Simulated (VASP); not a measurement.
PbAu2, 6 atoms in the cell. The structure is cubic, space group Fd-3m (No. 227). The conventional cell has a = 7.927 Å, b = 7.927 Å, c = 7.927 Å, α = 90.00°, β = 90.00°, γ = 90.00°. Pb (site symmetry -43m) is surrounded by 12 Au at 3.29 Å and 4 Pb at 3.43 Å. Au (site symmetry -3m) is surrounded by 6 Au at 2.80 Å. 

| Quantity | Value |
| --- | --- |
| Program | VASP 6.6.1 |
| Task | relaxation of cell and atoms |
| Functional | PBEsol |
| Potentials or basis | VASP PAW PBE potentials, release 64 (Pb_d, Au) |
| Cutoff | 600 eV |
| k mesh | 5 × 5 × 5 |
| Occupations | fermi-dirac, width 0.05 eV |
| Spin | no spin polarisation |
| Target pressure | 10 GPa |
| Further INCAR settings | ALGO = Normal; EDIFF = 1e-07; IBRION = 2; EDIFFG = -0.02; NSW = 60; ISIF = 3 |
| Target pressure | 10 GPa |

Potentials or basis: VASP PAW PBE potentials, release 64 (Pb_d, Au).

Launch:

```sh
$ cat potpaw_PBE.64/Pb_d/POTCAR potpaw_PBE.64/Au/POTCAR > POTCAR
$ mpirun -np 1 vasp_std > vasp.out
```

Hardware: 1 thread of Intel(R) Xeon(R) Platinum 8488C (Sapphire Rapids), with other jobs on the host.

**Question.** Estimate the wall time of this run.

**Answer.** Run time: 4.2 min on 1 thread of Intel(R) Xeon(R) Platinum 8488C (Sapphire Rapids), on a shared host, peak memory 0.36 GiB. Counts: scf iterations 44, k points 10, ion steps 4.
